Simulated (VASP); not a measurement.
# Si31Ni (a cell with a defect) in VASP: single point with PBE

Aim: the single point of Si31Ni (a cell with a defect) with PBE.

Program: VASP 6.6.1. These are calculated values, not measurements. Logs are shortened: lines on timing, memory, paths and dates and some standing lists are left out, and cuts for length are marked.

### Step 1. The cell of the first run

The cell holds a defect, 32 atoms: a = 9.474 Å, b = 9.474 Å, c = 9.474 Å, α = 109.47°, β = 109.47°, γ = 109.47°.

### Step 2. Single point, PBE

File INCAR:

```
  ALGO = Normal
  EDIFF = 1E-6
  ENCUT = 520
  GGA = PE
  GGA_COMPAT = F
  ISIF = 2
  ISMEAR = -1
  LASPH = T
  LCHARG = F
  LREAL = Auto
  LWAVE = F
  NBANDS = 89
  NELECT = 132.0
  NELM = 120
  PREC = Accurate
  SIGMA = 0.01
```

File KPOINTS:

```
k-points
0
Gamma
  1 1 1
```

File POSCAR:

```
Si31Ni
1.0
   -5.4697269702      5.4697269702      5.4697269702
    5.4697269702     -5.4697269702      5.4697269702
    5.4697269702      5.4697269702     -5.4697269702
Si Ni
31 1
Direct
    0.0000084527     -0.0001362683      0.2491351593
   -0.0004638799      0.2492688203     -0.0005203560
    0.0001132423      0.4999361162      0.7492205391
   -0.0000620229      0.7497387609      0.4996689564
    0.2492400965     -0.0004411741     -0.0004835608
    0.2503704308      0.2504664885      0.7505736453
    0.2535284795      0.4999914492      0.4996854134
    0.2502675105      0.7501608756      0.2501151502
    0.4998644030     -0.0000598773      0.7494299155
    0.4999575085      0.2533140496      0.4997960576
    0.4998370726      0.4996917459      0.2533807574
    0.4999636528      0.7495421781     -0.0001673445
    0.7493258728     -0.0000413946      0.4996467723
    0.7507582648      0.2505830444      0.2503630113
    0.7495371001      0.4999533252     -0.0001253426
    0.7461053176      0.7460998466      0.7460023532
   -0.0000402735      0.0001627609      0.4996854079
    0.0012939641      0.2480132240      0.2478102796
   -0.0001368067      0.5000201563     -0.0003186954
   -0.0015948753      0.7466553936      0.7463517893
    0.2482084590      0.0010999332      0.2479164888
    0.2477898970      0.2478030840      0.0010501731
    0.2532025608      0.4999900639      0.7516338049
    0.2528718522      0.7517906736      0.4997260008
    0.5000564365      0.0000490608     -0.0000479954
    0.4998706885      0.2530635600      0.7516727640
    0.4998836754      0.7514676720      0.2528165661
    0.7466351271     -0.0015596698      0.7464778496
    0.7517732623      0.2530640735      0.4997407735
    0.7518318812      0.5000222473      0.2529273987
    0.7467696722      0.7467838650     -0.0015689988
    0.4997595816      0.4996354415      0.4996071712
```

Potentials or basis: VASP PAW PBE potentials, release 64 (Si, Ni).

Run with:

```sh
$ cat potpaw_PBE.64/Si/POTCAR potpaw_PBE.64/Ni/POTCAR > POTCAR
$ mpirun -np 1 vasp_gam > vasp.out
```

OUTCAR:

```text
EDIFF = 1E-6
   ENCUT = 520
   GGA = PE
   ISIF = 2
   ISMEAR = -1
   LASPH = T
   LREAL = Auto
   NELECT = 132.0
   NELM = 120
   PREC = Accurate

 ion  position               nearest neighbor table
   1  0.000  1.000  0.249-  18 2.35  21 2.35  17 2.37  31 2.39
   2  1.000  0.249  0.999-  18 2.35  22 2.35  19 2.37  28 2.39
   3  0.000  0.500  0.749-  29 2.35  20 2.35  19 2.37  23 2.39
   4  1.000  0.750  0.500-  30 2.35  20 2.35  17 2.37  24 2.39
   5  0.249  1.000  1.000-  22 2.35  21 2.35  25 2.37  20 2.39
   6  0.250  0.250  0.751-  23 2.35  26 2.35  17 2.37  22 2.39
[... 24 lines left out ...]
  31  0.747  0.747  0.998-  12 2.35  15 2.35  16 2.39   1 2.39
  32  0.500  0.500  0.500-  11 2.33   7 2.33  16 2.33  10 2.33

  LATTYP: Found a body centered cubic cell.
 ALAT       =    10.9394539404

  Lattice vectors:

 A1 = (  -5.4697269702,   5.4697269702,   5.4697269702)
 A2 = (   5.4697269702,  -5.4697269702,   5.4697269702)
 A3 = (   5.4697269702,   5.4697269702,  -5.4697269702)

Analysis of symmetry for initial positions (statically):
=====================================================================
 Subroutine PRICEL returns:
 Original cell was already a primitive cell.

 Routine SETGRP: Setting up the symmetry group for a
 body centered cubic supercell.

 Subroutine GETGRP returns: Found  1 space group operations
 (whereof  1 operations were pure point group operations)
 out of a pool of 48 trial point group operations.

The static configuration has the point symmetry C_1 .

Analysis of symmetry for dynamics (positions and initial velocities):
=====================================================================
 Subroutine PRICEL returns:
 Original cell was already a primitive cell.

 Routine SETGRP: Setting up the symmetry group for a
 body centered cubic supercell.

 Subroutine GETGRP returns: Found  1 space group operations
 (whereof  1 operations were pure point group operations)
 out of a pool of 48 trial point group operations.

The dynamic configuration has the point symmetry C_1 .

 Subroutine INISYM returns: Found  1 space group operations
 (whereof  1 operations are pure point group operations),
 and found     1 'primitive' translations

----------------------------------------------------------------------------------------

                                     Primitive cell

  volume of cell :     654.5713

  direct lattice vectors                    reciprocal lattice vectors
    -5.469726970  5.469726970  5.469726970     0.000000000  0.091412241  0.091412241
     5.469726970 -5.469726970  5.469726970     0.091412241  0.000000000  0.091412241
     5.469726970  5.469726970 -5.469726970     0.091412241  0.091412241  0.000000000

  length of vectors
     9.473845016  9.473845016  9.473845016     0.129276431  0.129276431  0.129276431

  position of ions in fractional coordinates (direct lattice)
     0.000008453  0.999863732  0.249135159
     0.999536120  0.249268820  0.999479644
     0.000113242  0.499936116  0.749220539
     0.999937977  0.749738761  0.499668956
     0.249240097  0.999558826  0.999516439
     0.250370431  0.250466489  0.750573645
[... 24 lines left out ...]
     0.746769672  0.746783865  0.998431001
     0.499759582  0.499635441  0.499607171

  ion indices of the primitive-cell ions
   primitive index   ion index
                 1           1
                 2           2
                 3           3
                 4           4
                 5           5
                 6           6
[... 24 lines left out ...]
                31          31
                32          32

----------------------------------------------------------------------------------------

 KPOINTS: k-points

Automatic generation of k-mesh.
 Grid dimensions read from file:
 generate k-points for:    1    1    1

 Generating k-lattice:

  Cartesian coordinates                     Fractional coordinates (reciprocal lattice)
     0.000000000  0.091412241  0.091412241     1.000000000  0.000000000  0.000000000
     0.091412241  0.000000000  0.091412241     0.000000000  1.000000000  0.000000000
     0.091412241  0.091412241  0.000000000     0.000000000  0.000000000  1.000000000

  Length of vectors
     0.129276431  0.129276431  0.129276431

  Shift w.r.t. Gamma in fractional coordinates (k-lattice)
     0.000000000  0.000000000  0.000000000

 Subroutine IBZKPT returns following result:
 ===========================================

 Found      1 irreducible k-points:

 Following reciprocal coordinates:
            Coordinates               Weight
  0.000000  0.000000  0.000000      1.000000
   k-points           NKPTS =      1   k-points in BZ     NKDIM =      1   number of bands    NBANDS=     89
   number of dos      NEDOS =    301   number of ions     NIONS =     32
   total plane-waves  NPLWV = 343000
   dimension x,y,z NGX =    70 NGY =   70 NGZ =   70
   dimension x,y,z NGXF=   140 NGYF=  140 NGZF=  140
   ions per type =              31   1
   NGX,Y,Z   is equivalent  to a cutoff of  12.28, 12.28, 12.28 a.u.
   NGXF,Y,Z  is equivalent  to a cutoff of  24.57, 24.57, 24.57 a.u.
 SYSTEM =  unknown system
   PREC   = accura    normal or accurate (medium, high low for compatibility)
   ISTART =      0    job   : 0-new  1-cont  2-samecut
   ICHARG =      2    charge: 1-file 2-atom 10-const
   ISPIN  =      1    spin polarized calculation?
   LNONCOLLINEAR =      F non collinear calculations
   LSORBIT =      F    spin-orbit coupling
   LASPH  =      T    aspherical Exc in radial PAW
   ENCUT  =  520.0 eV  38.22 Ry    6.18 a.u.  17.62 17.62 17.62*2*pi/ulx,y,z
   NELM   =    120;   NELMIN=  2; NELMDL= -5     # of ELM steps
   EDIFF  = 0.1E-05   stopping-criterion for ELM
   LREAL  =      T    real-space projection
   EDIFFG = 0.1E-04   stopping-criterion for IOM
   NSW    =      0    number of steps for IOM
   IBRION =     -1    ionic relax: 0-MD 1-quasi-New 2-CG
   NFREE  =      0    steps in history (QN), initial steepest desc. (CG)
   ISIF   =      2    stress and relaxation
   ISYM   =      2    0-nonsym 1-usesym 2-fastsym
   POTIM  = 0.5000    time-step for ionic-motion
   TEBEG  =    0.0;   TEEND  =   0.0 temperature during run
   PSTRESS=    0.0 pullay stress
   NELECT =     132.0000    total number of electrons
   NUPDOWN=      -1.0000    fix difference up-down
   EMIN   =  10.00;   EMAX   =-10.00  energy-range for DOS
   EFERMI =   0.00;   METHOD = LEGACY
   ISMEAR =    -1;   SIGMA  =   0.01  broadening in eV -4-tet -1-fermi 0-gaus
   EFERMI_NEDOS =   21; number of points for ismear=-14 and -15
   IALGO  =     38    algorithm
   IMIX   =      4    mixing-type and parameters
     AMIX     =   0.40;   BMIX     =  1.00
     AMIX_MAG =   1.60;   BMIX_MAG =  1.00
  volume/ion in A,a.u.               =      20.46       138.04
  Fermi-wavevector in a.u.,A,eV,Ry     =   0.960020  1.814176 12.539664  0.921639
  Thomas-Fermi vector in A             =   2.089268
   LORBIT       =      0    0 simple, 1 ext, 2 COOP (PROOUT), +10 PAW based schemes
   GGA     = PE    functional components
   LHFCALC =     F    Hartree Fock is set to
   AEXX    =    0.0000 exact exchange contribution
   IVDW    =     0    specifies the selected vdW correction
   LEPSILON=     F    determine dielectric tensor
   LRPA    =     F    only Hartree local field effects (RPA)
 non-spin polarized calculation
  energy-cutoff  :      520.00
  volume of cell :      654.57
 maximum number of plane-waves:      8775
 NGX is ok and might be reduce to    70
   NGX = 35   NGY = 35   NGZ = 35

 number of electron     131.9999987 magnetization

 Free energy of the ion-electron system (eV)
  ---------------------------------------------------
  ext. energy  EPLUGINS =         0.00000000
  ---------------------------------------------------
  free energy    TOTEN  =      -181.42247813 eV

  energy without entropy =     -181.42247813  energy(sigma->0) =     -181.42247813

 E-fermi :   5.2651     XC(G=0):  -9.2692

 val. band max:        5.0124700329   @ k =   0.0000   0.0000   0.0000
 cond. band min:       6.2967371667   @ k =   0.0000   0.0000   0.0000
 fundamental gap:      1.2842671339
 Fermi energy:         5.2651111349

 k-point     1 :       0.0000    0.0000    0.0000
  band No.  band energies     occupation
      1      -6.1735      2.00000
      2      -4.2743      2.00000
      3      -4.2736      2.00000
      4      -4.2725      2.00000
      5      -4.2508      2.00000
      6      -4.2503      2.00000
[... 70 lines left out ...]
     77       7.9878      0.00000
     78       7.9879      0.00000
 [bands above 78 left out]

------------------------ aborting loop because EDIFF is reached ----------------------------------------

  FORCE on cell =-STRESS in cart. coord.  units (eV):
  Direction    XX          YY          ZZ          XY          YZ          ZX
  --------------------------------------------------------------------------------------
  -------------------------------------------------------------------------------------
  Total      -21.2925924    -21.2942343    -21.2844560     -0.0067678     -0.0084859     -0.0130757
  in kB      -52.1173333    -52.1213522    -52.0974182     -0.0165653     -0.0207708     -0.0320050
  external PRESSURE =     -52.1120346 kB  Pullay stress =       0.0000000 kB

 VOLUME and BASIS-vectors are now :
 -----------------------------------------------------------------------------
  energy-cutoff  :      520.00
  volume of cell :      654.57
      direct lattice vectors                 reciprocal lattice vectors
    -5.469726970  5.469726970  5.469726970     0.000000000  0.091412241  0.091412241
     5.469726970 -5.469726970  5.469726970     0.091412241  0.000000000  0.091412241
     5.469726970  5.469726970 -5.469726970     0.091412241  0.091412241  0.000000000

 POSITION                                       TOTAL-FORCE (eV/Angst)
 -----------------------------------------------------------------------------------
      6.83164     -4.10623      4.10633         0.049425      0.047081      0.096147
      1.36312      9.57064      1.36374         0.048892      0.106966      0.056437
      6.83193      1.36414     -1.36290         0.052451     -0.107189     -0.052506
      1.36453      4.10157      6.83720         0.048559     -0.045155     -0.111706
      9.57112      1.36304      1.36351         0.109355      0.050683      0.050210
      4.10596      4.10491     -1.36599        -0.057412     -0.052635      0.111018
[... 24 lines left out ...]
      5.46122      5.46107      2.70819        -0.070855     -0.066702     -0.019447
      2.73204      2.73339      2.73370         0.005118      0.005448      0.000343
 -----------------------------------------------------------------------------------
    total drift:                               -0.000350     -0.004856     -0.001945

  FREE ENERGIE OF THE ION-ELECTRON SYSTEM (eV)
  ---------------------------------------------------
  free  energy   TOTEN  =      -181.4224781264 eV

  energy  without entropy=     -181.4224781264  energy(sigma->0) =     -181.42247813
```

It took 2.7 min on 1 thread of Intel Xeon (Emerald Rapids), shared host; peak memory 0.64 GiB.

Results:

| Property | Result |
| --- | --- |
| Free energy | -181.4225 eV |
| Largest force | 0.486 eV/Å |

Forces on the atoms (eV/Å):
```
Si   0.049  0.047  0.096
Si   0.049  0.107  0.056
Si   0.052 -0.107 -0.053
Si   0.049 -0.045 -0.112
Si   0.109  0.051  0.050
Si  -0.057 -0.053  0.111
Si  -0.279  0.280  0.273
Si  -0.042  0.108 -0.036
Si  -0.110  0.040 -0.042
Si   0.281 -0.283  0.277
Si   0.270  0.274 -0.279
Si  -0.101 -0.041  0.045
Si  -0.055  0.054 -0.104
Si   0.104 -0.054 -0.058
Si  -0.046 -0.115  0.043
Si  -0.280 -0.280 -0.277
Si   0.005 -0.003  0.000
Si  -0.015  0.072  0.076
Si  -0.016  0.001 -0.003
Si  -0.021 -0.068 -0.070
Si   0.066 -0.020  0.070
Si   0.076  0.075 -0.015
Si  -0.073  0.018  0.071
Si  -0.074  0.081  0.023
Si   0.004 -0.002  0.001
Si   0.020 -0.066  0.069
Si   0.026  0.063 -0.068
Si  -0.070 -0.026 -0.075
Si   0.072 -0.067  0.024
Si   0.072  0.019 -0.074
Si  -0.071 -0.067 -0.019
Ni   0.005  0.005  0.000
```

Levels at points of the mesh, in eV from the Fermi level:
```csv
k point,band 64,band 65,band 66,band 67,band 68,band 69
"(0.00, 0.00, 0.00)",-0.25,-0.25,-0.25,1.03,1.03,1.03
```

Caveat: the k points lie up to 0.81 Å⁻¹ apart, too coarse for converged energies, forces and pressures; the cell carries a net charge on a neutralising background, which shifts energy and pressure; the cell is charged against a uniform background, so pressure and absolute levels hang on convention. Spin polarisation is off, so any magnetic state and its effect on volume and gap are missing.
